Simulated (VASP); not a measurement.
# Cr2B3 (Pmmn) in VASP: a series of runs, part 2 of 2

VASP 6.6.1. The steps go on from the part before.

### Step 4. Single point, PBEsol (the distance across one plane changed)

INCAR

```
SYSTEM = Cr2B3
PREC = Accurate
ENCUT = 520
EDIFF = 1E-7
ISMEAR = 0
SIGMA = 0.15
LREAL = Auto
LASPH = .True.
NELM = 60
ALGO = Fast
ISIF = 2
LWAVE = .False.
LCHARG = .True.
GGA = PS
LELF = .True.
LVHAR = .True.
NBANDS = 82
```

KPOINTS

```
Automatic mesh
0
Gamma
  13 13 3
  0 0 0
```

POSCAR

```
Cr2B3
1.0
   -2.8939120947      0.0000000000      0.0000000000
    0.0000000000      0.0000000000     -2.9288448590
    0.0000000000    -19.5425395013      0.0000000000
Cr B
8 12
Direct
    0.0000000000      0.2500000000      0.0433879112
    0.5000000000      0.2500000000      0.5050100944
    0.0000000000      0.7500000000      0.4182342720
    0.5000000000      0.7500000000      0.8798564553
    0.0000000000      0.2500000000      0.2971704489
    0.5000000000      0.2500000000      0.7587926322
    0.0000000000      0.7500000000      0.1644517343
    0.5000000000      0.7500000000      0.6260739176
    0.0000000000      0.2500000000      0.6705675772
    0.5000000000      0.2500000000      0.2089453940
    0.0000000000      0.7500000000      0.7142989725
    0.5000000000      0.7500000000      0.2526767893
    0.0000000000      0.2500000000      0.8521205474
    0.5000000000      0.2500000000      0.3904983641
    0.0000000000      0.7500000000      0.5327460024
    0.5000000000      0.7500000000      0.0711238191
    0.0000000000      0.2500000000      0.5825437014
    0.5000000000      0.2500000000      0.1209215181
    0.0000000000      0.7500000000      0.8023228484
    0.5000000000      0.7500000000      0.3407006651
```

Potentials or basis: VASP PAW PBE potentials, release 64 (Cr_pv, B).

On the command line:

```bash
> cat potpaw_PBE.64/Cr_pv/POTCAR potpaw_PBE.64/B/POTCAR > POTCAR
> mpirun -np 1 vasp_std > vasp.out
```

OUTCAR:

```text
SYSTEM = Cr2B3
   PREC = Accurate
   ENCUT = 520
   EDIFF = 1E-7
   ISMEAR = 0
   LREAL = Auto
   LASPH = .True.
   NELM = 60
   ISIF = 2
   GGA = PS

 ion  position               nearest neighbor table
   1  0.000  0.250  0.043-  18 2.10  18 2.10  16 2.13  16 2.13  16 2.13  16 2.13   7 2.78   7 2.78

   2  0.500  0.250  0.505-  17 2.10  17 2.10  15 2.13  15 2.13  15 2.13  15 2.13  14 2.24   3 2.67
                             3 2.67   3 2.67   3 2.67   8 2.78   8 2.78
   3  0.000  0.750  0.418-  20 2.10  20 2.10  14 2.13  14 2.13  14 2.13  14 2.13  15 2.24   2 2.67
                             2 2.67   2 2.67   2 2.67   5 2.78   5 2.78
   4  0.500  0.750  0.880-  19 2.10  19 2.10  13 2.13  13 2.13  13 2.13  13 2.13   6 2.78   6 2.78

   5  0.000  0.250  0.297-  20 2.23  20 2.23  20 2.23  20 2.23  12 2.23  12 2.23  12 2.23  12 2.23
                            10 2.25  10 2.25  14 2.33  14 2.33   3 2.78   3 2.78   7 2.98   7 2.98
   6  0.500  0.250  0.759-  19 2.23  19 2.23  19 2.23  19 2.23  11 2.23  11 2.23  11 2.23  11 2.23
                             9 2.25   9 2.25  13 2.33  13 2.33   4 2.78   4 2.78   8 2.98   8 2.98
   7  0.000  0.750  0.164-  18 2.23  18 2.23  18 2.23  18 2.23  10 2.23  10 2.23  10 2.23  10 2.23
                            12 2.25  12 2.25  16 2.33  16 2.33   1 2.78   1 2.78   5 2.98   5 2.98
   8  0.500  0.750  0.626-  17 2.23  17 2.23  17 2.23  17 2.23   9 2.23   9 2.23   9 2.23   9 2.23
                            11 2.25  11 2.25  15 2.33  15 2.33   2 2.78   2 2.78   6 2.98   6 2.98
   9  0.000  0.250  0.671-  11 1.70  11 1.70  17 1.72   8 2.23   8 2.23   8 2.23   8 2.23   6 2.25
                             6 2.25
  10  0.500  0.250  0.209-  12 1.70  12 1.70  18 1.72   7 2.23   7 2.23   7 2.23   7 2.23   5 2.25
                             5 2.25
  11  0.000  0.750  0.714-   9 1.70   9 1.70  19 1.72   6 2.23   6 2.23   6 2.23   6 2.23   8 2.25
                             8 2.25
  12  0.500  0.750  0.253-  10 1.70  10 1.70  20 1.72   5 2.23   5 2.23   5 2.23   5 2.23   7 2.25
[... 9 lines left out ...]
  17  0.000  0.250  0.583-   9 1.72  15 1.76  15 1.76   2 2.10   2 2.10   8 2.23   8 2.23   8 2.23
                             8 2.23
  18  0.500  0.250  0.121-  10 1.72  16 1.76  16 1.76   1 2.10   1 2.10   7 2.23   7 2.23   7 2.23
                             7 2.23
  19  0.000  0.750  0.802-  11 1.72  13 1.76  13 1.76   4 2.10   4 2.10   6 2.23   6 2.23   6 2.23
                             6 2.23
  20  0.500  0.750  0.341-  12 1.72  14 1.76  14 1.76   3 2.10   3 2.10   5 2.23   5 2.23   5 2.23
                             5 2.23

[... 213 lines left out ...]
   NGX = 11   NGY = 11   NGZ = 73

 number of electron     132.0000004 magnetization

 Free energy of the ion-electron system (eV)
  ---------------------------------------------------
  ext. energy  EPLUGINS =         0.00000000
  ---------------------------------------------------
  free energy    TOTEN  =      -173.46306095 eV

  energy without entropy =     -173.31388328  energy(sigma->0) =     -173.38847212

 E-fermi :  10.0164     XC(G=0): -13.1861

 val. band max:       10.0160487933   @ k =   0.0769   0.3077   0.3333
 cond. band min:      10.0171874803   @ k =   0.1538   0.2308   0.3333
 fundamental gap:      0.0011386870
 Fermi energy:        10.0164019191

 k-point     1 :       0.0000    0.0000    0.0000
  band No.  band energies     occupation
      1     -33.5889      2.00000
      2     -33.5888      2.00000
      3     -33.5771      2.00000
      4     -33.5756      2.00000
      5     -33.5755      2.00000
      6     -33.5728      2.00000
[... 1933 lines left out ...]
     77      11.1216      0.00000
     78      11.2999      0.00000

 [... further k-points ...]

 [bands above 78 left out]

------------------------ aborting loop because EDIFF is reached ----------------------------------------

  FORCE on cell =-STRESS in cart. coord.  units (eV):
  Direction    XX          YY          ZZ          XY          YZ          ZX
  --------------------------------------------------------------------------------------
  -------------------------------------------------------------------------------------
  Total       -2.5921233     -6.6253718     -3.1052088      0.0000000      0.0000000      0.0000000
  in kB      -25.0728406    -64.0852578    -30.0357647      0.0000000      0.0000000      0.0000000
  external PRESSURE =     -39.7312877 kB  Pullay stress =       0.0000000 kB

 VOLUME and BASIS-vectors are now :
 -----------------------------------------------------------------------------
  energy-cutoff  :      520.00
  volume of cell :      165.64
      direct lattice vectors                 reciprocal lattice vectors
    -2.893912095  0.000000000  0.000000000    -0.345552998  0.000000000  0.000000000
     0.000000000  0.000000000 -2.928844859     0.000000000  0.000000000 -0.341431536
     0.000000000-19.542539501  0.000000000     0.000000000 -0.051170422  0.000000000

 POSITION                                       TOTAL-FORCE (eV/Angst)
 -----------------------------------------------------------------------------------
      0.00000     -0.84791     -0.73221        -0.000000     -0.144790     -0.000000
     -1.44696     -9.86918     -0.73221         0.000000      0.087029     -0.000000
      0.00000     -8.17336     -2.19663        -0.000000     -0.087029     -0.000000
     -1.44696    -17.19463     -2.19663         0.000000      0.144790     -0.000000
      0.00000     -5.80747     -0.73221        -0.000000     -0.068450      0.000000
     -1.44696    -14.82873     -0.73221        -0.000000      0.081724     -0.000000
[... 12 lines left out ...]
      0.00000    -15.67943     -2.19663        -0.000000     -0.909409      0.000000
     -1.44696     -6.65816     -2.19663         0.000000      0.013419      0.000000
 -----------------------------------------------------------------------------------
    total drift:                               -0.000000      0.000007     -0.000000

  FREE ENERGIE OF THE ION-ELECTRON SYSTEM (eV)
  ---------------------------------------------------
  free  energy   TOTEN  =      -173.4630609550 eV

  energy  without entropy=     -173.3138832768  energy(sigma->0) =     -173.38847212
```

OSZICAR:

```text
N       E                     dE             d eps       ncg     rms          rms(c)
DAV:   1     0.175012166928E+04    0.17501E+04   -0.68899E+04 16400   0.184E+03
DAV:   2    -0.192600254076E+02   -0.17694E+04   -0.17100E+04 16096   0.569E+02
DAV:   3    -0.210366637070E+03   -0.19111E+03   -0.18488E+03 20118   0.185E+02
[... 21 lines left out ...]
RMM:  25    -0.173463061259E+03   -0.97407E-06   -0.17273E-05 23514   0.110E-02    0.111E-02
RMM:  26    -0.173463061176E+03    0.82817E-07   -0.53855E-06 24132   0.524E-03    0.623E-03
RMM:  27    -0.173463061330E+03   -0.15408E-06   -0.14925E-06 17286   0.340E-03    0.622E-03
RMM:  28    -0.173463060939E+03    0.39055E-06   -0.13639E-06 18232   0.463E-03    0.208E-03
RMM:  29    -0.173463060955E+03   -0.15569E-07   -0.42286E-07 14480   0.131E-03
   1 F= -.17346306E+03 E0= -.17338847E+03  d E =-.149178E+00
```

stdout:

```text
POSCAR found type information on POSCAR CrB
 POSCAR found :  2 types and      20 ions
 scaLAPACK will be used
 -----------------------------------------------------------------------------
|                                                                             |
|                                                                             |
|     You enforced a specific xc type in the INCAR file but a different       |
|     I HOPE YOU KNOW WHAT YOU ARE DOING!                                     |
|                                                                             |
 -----------------------------------------------------------------------------

 LDA part: xc-table for (Slater+PW92), standard interpolation
 POSCAR, INCAR and KPOINTS ok, starting setup
 FFT: planning ... GRIDC
 FFT: planning ... GRID_SOFT
 FFT: planning ... GRID
 WAVECAR not read
 entering main loop
```

Run time: 2.2 h. Hardware: 1 thread of AMD EPYC 9755, shared host; peak memory 0.81 GiB.

What came out:

```yaml
Free_energy: -173.4631 eV
Pressure: -4.0 GPa
Largest_force: 0.909 eV/Å
Band_gap_on_the_k_mesh: zero (bands 66 and 67 overlap by 1.02 eV)
```

Forces in eV/Å, atoms in the order of the input:
```
Cr   0.000 -0.145  0.000
Cr   0.000  0.087  0.000
Cr   0.000 -0.087  0.000
Cr   0.000  0.145  0.000
Cr   0.000 -0.068  0.000
Cr   0.000  0.082  0.000
Cr   0.000 -0.082  0.000
Cr   0.000  0.068  0.000
B    0.000 -0.034  0.000
B    0.000  0.017  0.000
B    0.000 -0.017  0.000
B    0.000  0.034  0.000
B    0.000 -0.585  0.000
B    0.000  0.005  0.000
B    0.000 -0.005  0.000
B    0.000  0.585  0.000
B    0.000 -0.013  0.000
B    0.000  0.909  0.000
B    0.000 -0.909  0.000
B    0.000  0.013  0.000
```

Stress tensor (GPa, compression positive):
```
-2.51  0.00  0.00
 0.00 -6.41  0.00
 0.00  0.00 -3.00
```

Caveat: the cell differs from its parent crystal (the distance across one plane changed); the cell stands under tension; the PAW data sets were made with another functional, which shifts forces and pressure a little; the run has no spin polarisation.

### Step 5. The runs side by side

| cell | gap on the mesh (eV) | pressure (GPa) | largest force (eV/Å) |
| --- | --- | --- | --- |
| a = 2.894, b = 2.929, c = 18.793 Å, 20 atoms | none | -4.2 | 0.99 |
| a = 2.894, b = 2.929, c = 21.043 Å, 20 atoms | none | -3.1 | 1.38 |
| a = 2.894, b = 2.929, c = 19.543 Å, 20 atoms | none | -4.0 | 0.91 |

Alike in all rows: task single point; level PBEsol; potentials or basis VASP PAW PBE potentials, release 64 (Cr_pv, B); no spin polarisation; k mesh 13 × 13 × 3; cutoff (eV) 520; smearing gaussian 0.15 eV.

Caveats: the PAW data sets were made with another functional, which shifts forces and pressure a little; the run has no spin polarisation; the cell stands under tension (at least some runs); the stress differs along the axes, from -8 to -2 GPa (at least some runs).

Total energies depend on the potentials used, so only differences within one code and one set of settings carry meaning.
